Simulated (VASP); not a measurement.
# Ti3AlC2: the relaxed cell at several levels, part 3 of 4

How close do the usual functionals, with and without dispersion, come to the cell of Ti3AlC2? The start is a computed cell from the Materials Project.

VASP 6.6.1, plane waves and PAW; the level of theory is named at each step.

So far. Step 3 (Relaxation with PBEsol): It ends at 12.42 Å³/atom, -2.1 % from the start, with 0.06 GPa left. The conventional cell has a = 3.051 and c = 18.482 Å. Step 4 (Relaxation with r2SCAN): It ends at 12.68 Å³/atom, under 0.05 % from the start, with 0.03 GPa left. The conventional cell has a = 3.072 and c = 18.614 Å.

## 5. Relaxation with r2SCAN + rVV10

This step: r2SCAN with rVV10; plane waves and PAW (Ti_sv, Al, C) (VASP 6.6.1).

LUSE_VDW switches on a nonlocal correlation term for dispersion.

INCAR

```
SYSTEM = Ti3AlC2
PREC = Accurate
ENCUT = 560
EDIFF = 1E-06
NELM = 100
ISMEAR = -1
SIGMA = 0.05
LREAL = .FALSE.
ALGO = Normal
METAGGA = R2SCAN
LUSE_VDW = .TRUE.
IVDW_NL = 2
BPARAM = 11.95
CPARAM = 0.0093
LASPH = .TRUE.
NBANDS = 59
LORBIT = 11
LWAVE = .FALSE.
LCHARG = .FALSE.
KPAR = 8
IBRION = 2
NSW = 60
ISIF = 3
EDIFFG = -0.01
```

POSCAR

```
Ti3AlC2
1.0
    3.0715882124      0.0000000000      0.0000000000
   -1.5357941062      2.6600734219      0.0000000000
    0.0000000000      0.0000000000     18.6239832300
Ti Al C
6 2 4
Direct
    0.6666666700      0.3333333300      0.3726033900
    0.3333333300      0.6666666700      0.8726033900
    0.3333333300      0.6666666700      0.6273966100
    0.6666666700      0.3333333300      0.1273966100
    0.0000000000      0.0000000000      0.5000000000
    0.0000000000      0.0000000000      0.0000000000
    0.0000000000      0.0000000000      0.7500000000
    0.0000000000      0.0000000000      0.2500000000
    0.3333333300      0.6666666700      0.4305387800
    0.6666666700      0.3333333300      0.9305387800
    0.3333333300      0.6666666700      0.0694612200
    0.6666666700      0.3333333300      0.5694612200
```

KPOINTS

```
Automatic mesh
0
Gamma
8 8 2
0 0 0
```

PAW data sets: Ti_sv, Al and C (PBE family, release 64).

Started as:

```bash
$ mpirun -np 8 vasp_std
```

What it wrote:

```text
[banner, memory and clock lines left out]
running    8 mpi-ranks, on    1 nodes
[...]
[... a notice as in an earlier step ...]

|                                                                             |
|               ----> ADVICE to this user running VASP <----                  |
|                                                                             |
|     You have switched on vdW-DFT.                                           |
|     This routine was written and supplied by Jiri Klimes. We recommend      |
|     that you carefully read and cite the following publications:            |
|       J. Klimes, D.R. Bowler, A. Michelides                                 |
|          J. Phys.: Cond Matt. 22 022201 (2010)                              |
|       J. Klimes, D.R. Bowler, A. Michelides                                 |
|          Phys. Rev. B. 83, 195131 (2011)                                    |
|     and references therein.                                                 |
[...]
Total rVV10 correction in eV:      1.8923259    98.5448387
Total rVV10 correction in eV:      1.8923259    98.5448387
Total rVV10 correction in eV:      1.8923238    98.5448387
Total rVV10 correction in eV:      1.8923238    98.5448387
Total rVV10 correction in eV:      1.8923238    98.5448387
Total rVV10 correction in eV:      1.8923238    98.5448387
Total rVV10 correction in eV:      1.8923238    98.5448387
Total rVV10 correction in eV:      1.8923238    98.5448387
Total rVV10 correction in eV:      1.8923238    98.5448387
Total rVV10 correction in eV:      1.8923238    98.5448387
   1 F= -.13971196E+03 E0= -.13969932E+03  d E =-.139712E+03
[... from here on, the cycles between the ionic steps are left out ...]
   2 F= -.13971243E+03 E0= -.13969997E+03  d E =-.469265E-03
   3 F= -.13971379E+03 E0= -.13970125E+03  d E =-.182705E-02
   4 F= -.13971378E+03 E0= -.13970123E+03  d E =-.181807E-02
   5 F= -.13971378E+03 E0= -.13970123E+03  d E =-.181782E-02
   6 F= -.13971378E+03 E0= -.13970123E+03  d E =-.181809E-02
   7 F= -.13971423E+03 E0= -.13970174E+03  d E =-.451321E-03
   8 F= -.13971423E+03 E0= -.13970174E+03  d E =-.454338E-03
   9 F= -.13971437E+03 E0= -.13970191E+03  d E =-.136779E-03
  10 F= -.13971440E+03 E0= -.13970195E+03  d E =-.164350E-03
[...]
reached required accuracy - stopping structural energy minimisation
```

The job ended after 27 min (8 MPI ranks of AMD EPYC 7R43, shared host; peak memory 5.5 GiB; 3.6 h of CPU time).

From OUTCAR (step 5):

```text
  Total        0.0482596      0.0482596      0.0558440      0.0000000      0.0000000      0.0000000
  in kB        0.5109267      0.5109267      0.5912228      0.0000000      0.0000000      0.0000000
  external PRESSURE =       0.5376921 kB  Pullay stress =       0.0000000 kB

 POSITION                                       TOTAL-FORCE (eV/Angst)
 -----------------------------------------------------------------------------------
      1.53342      0.88532      6.91620         0.000000      0.000000      0.001575
     -0.00000      1.77064     16.20568        -0.000000     -0.000000      0.001575
     -0.00000      1.77064     11.66275         0.000000     -0.000000     -0.001575
      1.53342      0.88532      2.37328        -0.000000      0.000000     -0.001575
     -0.00000     -0.00000      9.28948         0.000000      0.000000      0.000000
     -0.00000      0.00000     -0.00000         0.000000      0.000000      0.000000
     -0.00000     -0.00000     13.93421        -0.000000     -0.000000      0.000000
     -0.00000     -0.00000      4.64474         0.000000      0.000000      0.000000
     -0.00000      1.77064      7.99808         0.000000     -0.000000     -0.006391
      1.53342      0.88532     17.28756        -0.000000      0.000000     -0.006391
     -0.00000      1.77064      1.29139         0.000000     -0.000000      0.006391
      1.53342      0.88532     10.58087        -0.000000      0.000000      0.006391
 -----------------------------------------------------------------------------------
    total drift:                                0.000000     -0.000000      0.000000

  FREE ENERGIE OF THE ION-ELECTRON SYSTEM (eV)
  ---------------------------------------------------
  free  energy   TOTEN  =      -139.7143963522 eV

  energy  without entropy=     -139.6895126919  energy(sigma->0) =     -139.70195452

[... 2 parts as in an earlier step ...]

[... 2 further parts left out ...]
[key lines of the parts left out:]
E-fermi :   8.5018
```

Step by step:

```
step  energy less that of the first step (eV)  largest force (eV/Å)  pressure (GPa)  volume (Å³)
   1                                   0.0000                0.0474           -0.75       152.17
   2                                  -0.0005                0.0838            0.81       150.87
   3                                  -0.0018                0.0673            0.14       151.47
   4                                  -0.0018                0.0659            0.05       151.51
   5                                  -0.0018                0.0660            0.05       151.50
   6                                  -0.0018                0.0666            0.05       151.48
   7                                  -0.0023                0.0264           -0.02       151.44
   8                                  -0.0023                0.0304           -0.03       151.44
   9                                  -0.0024                0.0161            0.02       151.38
  10                                  -0.0024                0.0064            0.05       151.33
```

```
conventional cell, symmetrised  before   after  change
                         a (Å)   3.072   3.067  -0.2 %
                         b (Å)   3.072   3.067  -0.2 %
                         c (Å)  18.624  18.579  -0.2 %
              volume (Å³/atom)   12.68   12.61  -0.5 %
```

Final coordinates:

```xyz
12
Lattice="3.0668 0.0000 0.0000 -1.5334 2.6560 0.0000 0.0000 0.0000 18.5790" Properties=species:S:1:pos:R:3 pbc="T T T"
Ti    1.5334    0.8853    6.9162
Ti    0.0000    1.7706   16.2057
Ti    0.0000    1.7706   11.6628
Ti    1.5334    0.8853    2.3733
Ti    0.0000    0.0000    9.2895
Ti    0.0000    0.0000    0.0000
Al    0.0000    0.0000   13.9342
Al    0.0000    0.0000    4.6447
C     0.0000    1.7706    7.9981
C     1.5334    0.8853   17.2876
C     0.0000    1.7706    1.2914
C     1.5334    0.8853   10.5809
```

It ends at 12.61 Å³/atom, -0.5 % from the start, with 0.05 GPa left. The conventional cell has a = 3.067 and c = 18.579 Å. Against plain r2SCAN, the dispersion term moves a by -0.2 % and c by -0.2 %.

## 6. Relaxation with optB86b-vdW

This step: optB86b-vdW; plane waves and PAW (Ti_sv, Al, C) (VASP 6.6.1).

optB86b-vdW pairs nonlocal correlation with a less repulsive exchange of B86b form.

INCAR: that of step 5 with these lines changed.

```diff
@@ -9,7 +9,7 @@
 ALGO = Normal
-METAGGA = R2SCAN
+GGA = MK
+AGGAC = 0
 LUSE_VDW = .TRUE.
-IVDW_NL = 2
-BPARAM = 11.95
-CPARAM = 0.0093
+PARAM1 = 0.1234
+PARAM2 = 1
 LASPH = .TRUE.
```

POSCAR is that of step 5.

KPOINTS is that of step 5.

Started as:

```bash
$ mpirun -np 8 vasp_std
```

What it wrote:

```text
[banner, memory and clock lines left out]
running    8 mpi-ranks, on    1 nodes
[...]
[... a notice as in an earlier step ...]

 [... a notice as in an earlier step ...]

 [... a notice as in an earlier step ...]

 LDA part: xc-table for (Slater+PW92), standard interpolation
 POSCAR, INCAR and KPOINTS ok, starting setup
[...]
entering main loop
       N       E                     dE             d eps       ncg     rms          rms(c)
DAV:   1     0.135852321770E+04    0.13585E+04   -0.46743E+04  2360   0.196E+03
DAV:   2     0.120473360699E+03   -0.12380E+04   -0.12015E+04  2360   0.602E+02
DAV:   3    -0.820217810121E+02   -0.20250E+03   -0.19507E+03  3466   0.204E+02
DAV:   4    -0.103852739244E+03   -0.21831E+02   -0.21696E+02  3360   0.638E+01
[...]
DAV:  15    -0.780008558342E+02    0.24997E-05   -0.85986E-05  3328   0.407E-02    0.112E-02
DAV:  16    -0.780008538899E+02    0.19442E-05   -0.18500E-05  2901   0.259E-02    0.211E-03
DAV:  17    -0.780008542453E+02   -0.35538E-06   -0.10113E-06  1632   0.932E-03
   1 F= -.78000854E+02 E0= -.77985858E+02  d E =-.780009E+02
[... from here on, the cycles between the ionic steps are left out ...]
   2 F= -.78000436E+02 E0= -.77985713E+02  d E =0.418681E-03
   3 F= -.78003977E+02 E0= -.77989114E+02  d E =-.312270E-02
   4 F= -.78004334E+02 E0= -.77989574E+02  d E =-.357216E-03
   5 F= -.78004335E+02 E0= -.77989577E+02  d E =-.357740E-03
   6 F= -.78004372E+02 E0= -.77989630E+02  d E =-.372879E-04
 trial-energy change:   -0.000037  1 .order   -0.000040   -0.000049   -0.000032
 step:   2.7150(harm=  2.7150)  dis= 0.00156  next Energy=   -78.004408 (dE=-0.729E-04)
 reached required accuracy - stopping structural energy minimisation
```

It took 11 min on 8 MPI ranks; peak memory 6.4 GiB; 88 min of CPU time.

OUTCAR, selected parts (step 6):

```text
  Total       -0.0112839     -0.0112839     -0.0157518      0.0000000      0.0000000      0.0000000
  in kB       -0.1195122     -0.1195122     -0.1668330      0.0000000      0.0000000      0.0000000
  external PRESSURE =      -0.1352858 kB  Pullay stress =       0.0000000 kB

 POSITION                                       TOTAL-FORCE (eV/Angst)
 -----------------------------------------------------------------------------------
      1.53418      0.88576      6.91117        -0.000000     -0.000000     -0.006448
     -0.00000      1.77152     16.18774         0.000000      0.000000     -0.006448
     -0.00000      1.77152     11.64196         0.000000      0.000000      0.006448
      1.53418      0.88576      2.36539        -0.000000      0.000000      0.006448
      1.53418      2.65727      9.27657         0.000000      0.000000      0.000000
      1.53418      2.65727      0.00000         0.000000      0.000000      0.000000
      1.53418      2.65727     13.91485         0.000000      0.000000      0.000000
      1.53418      2.65727      4.63828         0.000000      0.000000      0.000000
     -0.00000      1.77152      7.98935         0.000000      0.000000     -0.008656
      1.53418      0.88576     17.26592        -0.000000      0.000000     -0.008656
     -0.00000      1.77152      1.28721         0.000000      0.000000      0.008656
      1.53418      0.88576     10.56378        -0.000000      0.000000      0.008656
 -----------------------------------------------------------------------------------
    total drift:                                0.000000      0.000000     -0.000000

  FREE ENERGIE OF THE ION-ELECTRON SYSTEM (eV)
  ---------------------------------------------------
  free  energy   TOTEN  =       -78.0043719749 eV

  energy  without entropy=      -77.9748886006  energy(sigma->0) =      -77.98963029

[... 2 parts as in an earlier step ...]

[... 2 further parts left out ...]
[key lines of the parts left out:]
E-fermi :   8.3574
```

It ends at 12.61 Å³/atom, -0.6 % from the start, with -0.01 GPa left. The conventional cell has a = 3.068 and c = 18.553 Å.

## 7. Relaxation with BLYP + D3(BJ)

This step: BLYP with D3(BJ); plane waves and PAW (Ti_sv, Al, C) (VASP 6.6.1).

BLYP comes from molecular chemistry and underbinds dense solids. A dispersion term adds the long-range attraction that semilocal functionals lack. D3 with Becke-Johnson damping keeps a finite attraction at short range.

INCAR: that of step 6 with these lines changed.

```diff
@@ -9,9 +9,14 @@
 ALGO = Normal
-GGA = MK
-AGGAC = 0
-LUSE_VDW = .TRUE.
-PARAM1 = 0.1234
-PARAM2 = 1
+GGA = B5
+ALDAX = 1
+AGGAX = 1
+AGGAC = 1
+ALDAC = 0
+IVDW = 12
+VDW_S6 = 1
+VDW_S8 = 2.6996
+VDW_A1 = 0.4298
+VDW_A2 = 4.2359
+NBANDS = 59
 LASPH = .TRUE.
-NBANDS = 59
 LORBIT = 11
```

POSCAR is that of step 6.

KPOINTS is that of step 6.

Started as:

```bash
$ mpirun -np 8 vasp_std
```

What it wrote:

```text
[banner, memory and clock lines left out]
running    8 mpi-ranks, on    1 nodes
[...]
[... a notice as in an earlier step ...]

 [... a notice as in an earlier step ...]

 LDA part: xc-table for (Slater(with rela. corr.)+VWN5), standard interpolation
 POSCAR, INCAR and KPOINTS ok, starting setup
[...]
entering main loop
       N       E                     dE             d eps       ncg     rms          rms(c)
DAV:   1     0.135024993527E+04    0.13502E+04   -0.46882E+04  2360   0.196E+03
DAV:   2     0.110143866329E+03   -0.12401E+04   -0.12034E+04  2360   0.602E+02
DAV:   3    -0.954696239326E+02   -0.20561E+03   -0.19825E+03  3474   0.204E+02
DAV:   4    -0.117317448251E+03   -0.21848E+02   -0.21711E+02  3336   0.639E+01
[...]
DAV:  15    -0.897430626697E+02    0.11125E-04   -0.13718E-04  3328   0.557E-02    0.120E-02
DAV:  16    -0.897430608710E+02    0.17987E-05   -0.17471E-05  3216   0.321E-02    0.258E-03
DAV:  17    -0.897430607575E+02    0.11345E-06   -0.15663E-06  1736   0.781E-03
   1 F= -.10181306E+03 E0= -.10179752E+03  d E =-.101813E+03
[... from here on, the cycles between the ionic steps are left out ...]
   2 F= -.10181036E+03 E0= -.10179636E+03  d E =0.270654E-02
   3 F= -.10192060E+03 E0= -.10190585E+03  d E =-.107538E+00
   4 F= -.10194592E+03 E0= -.10193174E+03  d E =-.253169E-01
   5 F= -.10194863E+03 E0= -.10193458E+03  d E =-.280308E-01
   6 F= -.10195661E+03 E0= -.10194262E+03  d E =-.797910E-02
   7 F= -.10195743E+03 E0= -.10194345E+03  d E =-.879604E-02
   8 F= -.10195745E+03 E0= -.10194347E+03  d E =-.881576E-02
   9 F= -.10195745E+03 E0= -.10194347E+03  d E =-.881344E-02
  10 F= -.10195747E+03 E0= -.10194349E+03  d E =-.255135E-04
 trial-energy change:   -0.000026  1 .order   -0.000027   -0.000061    0.000008
 step:   0.9403(harm=  0.9403)  dis= 0.00088  next Energy=  -101.957472 (dE=-0.270E-04)
 reached required accuracy - stopping structural energy minimisation
```

Elapsed: 9.5 min, on 8 MPI ranks; peak memory 3.5 GiB; 76 min of CPU time.

From OUTCAR (step 7):

```text
 Edisp (eV)  -12.59671

 Edisp (eV)  -12.59459

  Total       0.02624     0.02624     0.01767     0.00000     0.00000     0.00000
  in kB       0.28835     0.28835     0.19413     0.00000     0.00000     0.00000
  external pressure =        0.26 kB  Pullay stress =        0.00 kB

 POSITION                                       TOTAL-FORCE (eV/Angst)
 -----------------------------------------------------------------------------------
      1.51973      0.87742      6.74969        -0.000000      0.000000     -0.003141
     -0.00000      1.75483     15.86234         0.000000     -0.000000     -0.003141
     -0.00000      1.75483     11.47561         0.000000     -0.000000      0.003141
      1.51973      0.87742      2.36296        -0.000000      0.000000      0.003141
      0.00000      0.00000      9.11265        -0.000000      0.000000      0.000000
      0.00000      0.00000      0.00000        -0.000000      0.000000      0.000000
      0.00000      0.00000     13.66897        -0.000000      0.000000      0.000000
      0.00000      0.00000      4.55632        -0.000000      0.000000      0.000000
     -0.00000      1.75483      7.82997         0.000000     -0.000000     -0.002291
      1.51973      0.87742     16.94262        -0.000000      0.000000     -0.002291
     -0.00000      1.75483      1.28268        -0.000000     -0.000000      0.002291
      1.51973      0.87742     10.39533        -0.000000      0.000000      0.002291
 -----------------------------------------------------------------------------------
    total drift:                                0.000000      0.000000      0.000000

  FREE ENERGIE OF THE ION-ELECTRON SYSTEM (eV)
  ---------------------------------------------------
  free  energy   TOTEN  =      -101.9574709036 eV

  energy  without entropy=     -101.9295094425  energy(sigma->0) =     -101.94349017

[... 2 parts as in an earlier step ...]

[... 2 further parts left out ...]
[key lines of the parts left out:]
E-fermi :   9.2478
```

Dispersion corrections of this kind ignore metallic screening and tend to overbind metals.

It ends at 12.15 Å³/atom, -4.2 % from the start, with 0.03 GPa left. The conventional cell has a = 3.039 and c = 18.225 Å.

(Continued in part 4 of 4.)

[Lines on the potential files, build, host, timing and source positions are cut from VASP's logs without a mark.]

[Logs are printed without paths, hosts, clocks, repeated set-up lines and the standing remarks that a program may print on its own settings, such as how far it seeks lower states.]

[Hosts, paths, dates, database ids (printed as entryN), source tags and the programs' standing remarks are cut or masked in the printed files.]

[A measured line is paired with the nearest computed mode of its activity, which favours agreement.]

[In band tables of VASP the shares of atoms and orbitals are scaled to a sum of 1 inside the atoms' spheres.]
